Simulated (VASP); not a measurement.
# Ba2ZrTiO6 (Fm-3m) in VASP: notebook

One crystal, Ba2ZrTiO6, is run at these levels: PBEsol; tasks: single point, relaxation of cell and atoms.

All numbers are computed with VASP 6.6.1; they aren't measurements. Logs are shortened: lines on timing, memory, paths and dates and some standing lists are left out, and cuts for length are marked.

## (1) The crystal as given

Symmetry: Fm-3m, No. 225, cubic system. Conventional cell: a = 8.142 Å, b = 8.142 Å, c = 8.142 Å, α = 90.00°, β = 90.00°, γ = 90.00°. Ba (site symmetry -43m) has 12 O at 2.88 Å as nearest neighbours. Around Zr (site symmetry m-3m) lie 6 O at 2.09 Å. Ti (site symmetry m-3m) is surrounded by 6 O at 1.98 Å. O (site symmetry 4mm) is surrounded by 1 Ti at 1.98 Å and 1 Zr at 2.09 Å.

The cell comes from a database or a generator and needn't be the stable form of this composition.

## (2) Single point, PBEsol

INCAR reads:

```
PREC = Accurate
ENCUT = 520
EDIFF = 1E-6
ISMEAR = -1
SIGMA = 0.01
LREAL = False
LASPH = True
NELM = 80
ALGO = Normal
ISIF = 2
LWAVE = False
LCHARG = False
GGA = PS
NBANDS = 51
```

KPOINTS reads:

```
regular mesh
0
Gamma
  6 6 6
```

POSCAR reads:

```
Ba2ZrTiO6
1.0
    0.0000000000      4.0710929209      4.0710929209
    4.0710929209      0.0000000000      4.0710929209
    4.0710929209      4.0710929209      0.0000000000
Ba Zr Ti O
2 1 1 6
Direct
    0.2500000000      0.2500000000      0.2500000000
    0.7500000000      0.7500000000      0.7500000000
    0.5000000000      0.5000000000      0.5000000000
    0.0000000000      0.0000000000      0.0000000000
    0.2427310611      0.7572689389      0.2427310611
    0.2427310611      0.2427310611      0.7572689389
    0.7572689389      0.2427310611      0.2427310611
    0.7572689389      0.2427310611      0.7572689389
    0.7572689389      0.7572689389      0.2427310611
    0.2427310611      0.7572689389      0.7572689389
```

Potentials or basis: VASP PAW PBE potentials, release 64 (Ba_sv, Zr_sv, Ti_sv, O).

Command:

```sh
> cat potpaw_PBE.64/Ba_sv/POTCAR potpaw_PBE.64/Zr_sv/POTCAR potpaw_PBE.64/Ti_sv/POTCAR potpaw_PBE.64/O/POTCAR > POTCAR
> mpirun -np 1 vasp_std > vasp.out
```

OUTCAR:

```text
PREC = Accurate
   ENCUT = 520
   EDIFF = 1E-6
   ISMEAR = -1
   LREAL = False
   LASPH = True
   NELM = 80
   ISIF = 2
   GGA = PS

 ion  position               nearest neighbor table
   1  0.250  0.250  0.250-   7 2.88   8 2.88   9 2.88   5 2.88   9 2.88  10 2.88   6 2.88   8 2.88
                            10 2.88   5 2.88   6 2.88   7 2.88   3 3.53   4 3.53   4 3.53   4 3.53
   2  0.750  0.750  0.750-   8 2.88   9 2.88  10 2.88   5 2.88   7 2.88   9 2.88   6 2.88   7 2.88
                             8 2.88   5 2.88   6 2.88  10 2.88   4 3.53   3 3.53   3 3.53   4 3.53
   3  0.500  0.500  0.500-   5 2.09   6 2.09   7 2.09   8 2.09   9 2.09  10 2.09   1 3.53   1 3.53
                             1 3.53   2 3.53   1 3.53   2 3.53   2 3.53   2 3.53
   4  0.000  0.000  0.000-   5 1.98   6 1.98   7 1.98   8 1.98   9 1.98  10 1.98   2 3.53   2 3.53
                             1 3.53   2 3.53   2 3.53   1 3.53   1 3.53   1 3.53
   5  0.243  0.757  0.243-   4 1.98   3 2.09   1 2.88   2 2.88   2 2.88   1 2.88
   6  0.243  0.243  0.757-   4 1.98   3 2.09   1 2.88   2 2.88   2 2.88   1 2.88
   7  0.757  0.243  0.243-   4 1.98   3 2.09   1 2.88   2 2.88   2 2.88   1 2.88
   8  0.757  0.243  0.757-   4 1.98   3 2.09   2 2.88   2 2.88   1 2.88   1 2.88
   9  0.757  0.757  0.243-   4 1.98   3 2.09   2 2.88   2 2.88   1 2.88   1 2.88
  10  0.243  0.757  0.757-   4 1.98   3 2.09   2 2.88   2 2.88   1 2.88   1 2.88

  LATTYP: Found a face centered cubic cell.
 ALAT       =     8.1421858418

  Lattice vectors:

 A1 = (   0.0000000000,   4.0710929209,   4.0710929209)
 A2 = (   4.0710929209,   0.0000000000,   4.0710929209)
 A3 = (   4.0710929209,   4.0710929209,   0.0000000000)

Analysis of symmetry for initial positions (statically):
=====================================================================
 Subroutine PRICEL returns:
 Original cell was already a primitive cell.

 Routine SETGRP: Setting up the symmetry group for a
 face centered cubic supercell.

 Subroutine GETGRP returns: Found 48 space group operations
 (whereof 48 operations were pure point group operations)
 out of a pool of 48 trial point group operations.

The static configuration has the point symmetry O_h .

Analysis of symmetry for dynamics (positions and initial velocities):
=====================================================================
 Subroutine PRICEL returns:
 Original cell was already a primitive cell.

 Routine SETGRP: Setting up the symmetry group for a
 face centered cubic supercell.

 Subroutine GETGRP returns: Found 48 space group operations
 (whereof 48 operations were pure point group operations)
 out of a pool of 48 trial point group operations.

The dynamic configuration has the point symmetry O_h .

 Subroutine INISYM returns: Found 48 space group operations
 (whereof 48 operations are pure point group operations),
 and found     1 'primitive' translations

----------------------------------------------------------------------------------------

                                     Primitive cell

  volume of cell :     134.9469

  direct lattice vectors                    reciprocal lattice vectors
     0.000000000  4.071092921  4.071092921    -0.122817143  0.122817143  0.122817143
     4.071092921  0.000000000  4.071092921     0.122817143 -0.122817143  0.122817143
     4.071092921  4.071092921  0.000000000     0.122817143  0.122817143 -0.122817143

  length of vectors
     5.757394822  5.757394822  5.757394822     0.212725531  0.212725531  0.212725531

  position of ions in fractional coordinates (direct lattice)
     0.250000000  0.250000000  0.250000000
     0.750000000  0.750000000  0.750000000
     0.500000000  0.500000000  0.500000000
     0.000000000  0.000000000  0.000000000
     0.242731061  0.757268939  0.242731061
     0.242731061  0.242731061  0.757268939
     0.757268939  0.242731061  0.242731061
     0.757268939  0.242731061  0.757268939
     0.757268939  0.757268939  0.242731061
     0.242731061  0.757268939  0.757268939

  ion indices of the primitive-cell ions
   primitive index   ion index
                 1           1
                 2           2
                 3           3
                 4           4
                 5           5
                 6           6
                 7           7
                 8           8
                 9           9
                10          10

----------------------------------------------------------------------------------------

 KPOINTS: regular mesh

Automatic generation of k-mesh.
 Grid dimensions read from file:
 generate k-points for:    6    6    6

 Generating k-lattice:

  Cartesian coordinates                     Fractional coordinates (reciprocal lattice)
    -0.020469524  0.020469524  0.020469524     0.166666667  0.000000000  0.000000000
     0.020469524 -0.020469524  0.020469524     0.000000000  0.166666667  0.000000000
     0.020469524  0.020469524 -0.020469524     0.000000000  0.000000000  0.166666667

  Length of vectors
     0.035454255  0.035454255  0.035454255

  Shift w.r.t. Gamma in fractional coordinates (k-lattice)
     0.000000000  0.000000000  0.000000000

 Subroutine IBZKPT returns following result:
 ===========================================

 Found     16 irreducible k-points:

 Following reciprocal coordinates:
            Coordinates               Weight
  0.000000  0.000000  0.000000      1.000000
  0.166667  0.000000  0.000000      8.000000
  0.333333  0.000000  0.000000      8.000000
  0.500000  0.000000  0.000000      4.000000
  0.166667  0.166667  0.000000      6.000000
  0.333333  0.166667  0.000000     24.000000
[... 8 lines left out ...]
 -0.333333  0.333333  0.166667     24.000000
 -0.333333  0.500000  0.166667     12.000000
   k-points           NKPTS =     16   k-points in BZ     NKDIM =     16   number of bands    NBANDS=     51
   number of dos      NEDOS =    301   number of ions     NIONS =     10
   total plane-waves  NPLWV = 110592
   dimension x,y,z NGX =    48 NGY =   48 NGZ =   48
   dimension x,y,z NGXF=    96 NGYF=   96 NGZF=   96
   ions per type =               2   1   1   6
   NGX,Y,Z   is equivalent  to a cutoff of  13.86, 13.86, 13.86 a.u.
   NGXF,Y,Z  is equivalent  to a cutoff of  27.72, 27.72, 27.72 a.u.
 SYSTEM =  unknown system
   PREC   = accura    normal or accurate (medium, high low for compatibility)
   ISTART =      0    job   : 0-new  1-cont  2-samecut
   ICHARG =      2    charge: 1-file 2-atom 10-const
   ISPIN  =      1    spin polarized calculation?
   LNONCOLLINEAR =      F non collinear calculations
   LSORBIT =      F    spin-orbit coupling
   LASPH  =      T    aspherical Exc in radial PAW
   ENCUT  =  520.0 eV  38.22 Ry    6.18 a.u.  10.70 10.70 10.70*2*pi/ulx,y,z
   NELM   =     80;   NELMIN=  2; NELMDL= -5     # of ELM steps
   EDIFF  = 0.1E-05   stopping-criterion for ELM
   LREAL  =      F    real-space projection
   EDIFFG = 0.1E-04   stopping-criterion for IOM
   NSW    =      0    number of steps for IOM
   IBRION =     -1    ionic relax: 0-MD 1-quasi-New 2-CG
   NFREE  =      0    steps in history (QN), initial steepest desc. (CG)
   ISIF   =      2    stress and relaxation
   ISYM   =      2    0-nonsym 1-usesym 2-fastsym
   POTIM  = 0.5000    time-step for ionic-motion
   TEBEG  =    0.0;   TEEND  =   0.0 temperature during run
   PSTRESS=    0.0 pullay stress
   NELECT =      80.0000    total number of electrons
   NUPDOWN=      -1.0000    fix difference up-down
   EMIN   =  10.00;   EMAX   =-10.00  energy-range for DOS
   EFERMI =   0.00;   METHOD = LEGACY
   ISMEAR =    -1;   SIGMA  =   0.01  broadening in eV -4-tet -1-fermi 0-gaus
   EFERMI_NEDOS =   21; number of points for ismear=-14 and -15
   IALGO  =     38    algorithm
   IMIX   =      4    mixing-type and parameters
     AMIX     =   0.40;   BMIX     =  1.00
     AMIX_MAG =   1.60;   BMIX_MAG =  1.00
  volume/ion in A,a.u.               =      13.49        91.07
  Fermi-wavevector in a.u.,A,eV,Ry     =   1.375257  2.598859 25.733126  1.891331
  Thomas-Fermi vector in A             =   2.500609
   LORBIT       =      0    0 simple, 1 ext, 2 COOP (PROOUT), +10 PAW based schemes
   GGA     = PS    functional components
   LHFCALC =     F    Hartree Fock is set to
   AEXX    =    0.0000 exact exchange contribution
   IVDW    =     0    specifies the selected vdW correction
   LEPSILON=     F    determine dielectric tensor
   LRPA    =     F    only Hartree local field effects (RPA)
 non-spin polarized calculation
  energy-cutoff  :      520.00
  volume of cell :      134.95
 maximum number of plane-waves:      3695
 NGX is ok and might be reduce to    48
   NGX = 21   NGY = 21   NGZ = 21

 number of electron      80.0000009 magnetization

 Free energy of the ion-electron system (eV)
  ---------------------------------------------------
  ext. energy  EPLUGINS =         0.00000000
  ---------------------------------------------------
  free energy    TOTEN  =       -85.63484777 eV

  energy without entropy =      -85.63484777  energy(sigma->0) =      -85.63484777

 E-fermi :   4.1394     XC(G=0): -11.3656

 val. band max:        3.8428038501   @ k =   0.0000   0.0000   0.0000
 cond. band min:       6.1674161787   @ k =   0.0000   0.0000   0.0000
 fundamental gap:      2.3246123286
 Fermi energy:         4.1393781860

 k-point     1 :       0.0000    0.0000    0.0000
  band No.  band energies     occupation
      1     -52.2236      2.00000
      2     -43.2463      2.00000
      3     -28.5891      2.00000
      4     -28.5891      2.00000
      5     -28.5891      2.00000
      6     -21.5965      2.00000
[... 43 lines left out ...]
     50       9.4068      0.00000
     51      10.1425      0.00000

 k-point     2 :       0.1667    0.0000    0.0000
  band No.  band energies     occupation
      1     -52.2236      2.00000
      2     -43.2463      2.00000
      3     -28.5893      2.00000
      4     -28.5891      2.00000
      5     -28.5891      2.00000
      6     -21.6167      2.00000
[... 43 lines left out ...]
     50       9.4043      0.00000
     51      10.5495      0.00000

 k-point     3 :       0.3333    0.0000    0.0000
  band No.  band energies     occupation
      1     -52.2236      2.00000
      2     -43.2463      2.00000
      3     -28.5896      2.00000
      4     -28.5891      2.00000
      5     -28.5891      2.00000
      6     -21.6484      2.00000
[... 43 lines left out ...]
     50      10.0249      0.00000
     51      11.1460      0.00000
[... 595 lines left out ...]
 k-point    15 :      -0.3333    0.3333    0.1667
  band No.  band energies     occupation
      1     -52.2236      2.00000
      2     -43.2463      2.00000
      3     -28.5897      2.00000
      4     -28.5895      2.00000
      5     -28.5892      2.00000
      6     -21.6438      2.00000
[... 43 lines left out ...]
     50      11.0510      0.00000
     51      11.6951      0.00000

 k-point    16 :      -0.3333    0.5000    0.1667
  band No.  band energies     occupation
      1     -52.2236      2.00000
      2     -43.2462      2.00000
      3     -28.5899      2.00000
      4     -28.5895      2.00000
      5     -28.5892      2.00000
      6     -21.6554      2.00000
[... 43 lines left out ...]
     50      11.3944      0.00000
     51      11.4369      0.00000

------------------------ aborting loop because EDIFF is reached ----------------------------------------

  FORCE on cell =-STRESS in cart. coord.  units (eV):
  Direction    XX          YY          ZZ          XY          YZ          ZX
  --------------------------------------------------------------------------------------
  -------------------------------------------------------------------------------------
  Total        1.2921599      1.2921599      1.2921599     -0.0000000     -0.0000000     -0.0000000
  in kB       15.3413580     15.3413580     15.3413580     -0.0000000     -0.0000000     -0.0000000
  external PRESSURE =      15.3413580 kB  Pullay stress =       0.0000000 kB

 VOLUME and BASIS-vectors are now :
 -----------------------------------------------------------------------------
  energy-cutoff  :      520.00
  volume of cell :      134.95
      direct lattice vectors                 reciprocal lattice vectors
     0.000000000  4.071092921  4.071092921    -0.122817143  0.122817143  0.122817143
     4.071092921  0.000000000  4.071092921     0.122817143 -0.122817143  0.122817143
     4.071092921  4.071092921  0.000000000     0.122817143  0.122817143 -0.122817143

 POSITION                                       TOTAL-FORCE (eV/Angst)
 -----------------------------------------------------------------------------------
      2.03555      2.03555      2.03555         0.000000      0.000000      0.000000
      6.10664      6.10664      6.10664        -0.000000     -0.000000      0.000000
      4.07109      4.07109      4.07109        -0.000000      0.000000      0.000000
      0.00000      0.00000      0.00000         0.000000      0.000000      0.000000
      4.07109      1.97636      4.07109         0.000000      0.007692      0.000000
      4.07109      4.07109      1.97636         0.000000      0.000000      0.007692
      1.97636      4.07109      4.07109         0.007692      0.000000      0.000000
      4.07109      6.16582      4.07109         0.000000     -0.007692      0.000000
      4.07109      4.07109      6.16582         0.000000      0.000000     -0.007692
      6.16582      4.07109      4.07109        -0.007692      0.000000      0.000000
 -----------------------------------------------------------------------------------
    total drift:                               -0.000000      0.000000      0.000000

  FREE ENERGIE OF THE ION-ELECTRON SYSTEM (eV)
  ---------------------------------------------------
  free  energy   TOTEN  =       -85.6348477688 eV

  energy  without entropy=      -85.6348477688  energy(sigma->0) =      -85.63484777
```

It took 1.8 min on 1 thread of Intel Xeon 6975P-C (Granite Rapids), shared host; peak memory 0.38 GiB.

Results:

```yaml
Free_energy: -85.6348 eV
Pressure: 1.5 GPa
Largest_force: 0.008 eV/Å
Band_gap_on_the_k_mesh: 2.32 eV, direct
```

Forces on the atoms (eV/Å):
```
Ba   0.000  0.000  0.000
Ba   0.000  0.000  0.000
Zr   0.000  0.000  0.000
Ti   0.000  0.000  0.000
O    0.000  0.008  0.000
O    0.000  0.000  0.008
O    0.008  0.000  0.000
O    0.000 -0.008  0.000
O    0.000  0.000 -0.008
O   -0.008  0.000  0.000
```

Levels at points of the mesh, in eV from the valence-band top:
| k point | band 37 | band 38 | band 39 | band 40 | band 41 | band 42 | band 43 | band 44 |
| --- | --- | --- | --- | --- | --- | --- | --- | --- |
| (0.00, 0.00, 0.00) | -0.20 | 0.00 | 0.00 | 0.00 | 2.32 | 2.32 | 2.32 | 4.71 |
| (0.50, 0.00, 0.00) | -0.70 | -0.70 | -0.62 | -0.53 | 3.44 | 3.44 | 3.45 | 4.80 |
| (0.50, 0.50, 0.00) | -0.96 | -0.56 | -0.56 | -0.09 | 2.51 | 3.79 | 3.79 | 5.28 |

Caveat: the PAW data sets were made with another functional, which shifts forces and pressure a little; spin-orbit coupling is left out, which moves the levels of the heavy elements.

[end of part 1 of 2]
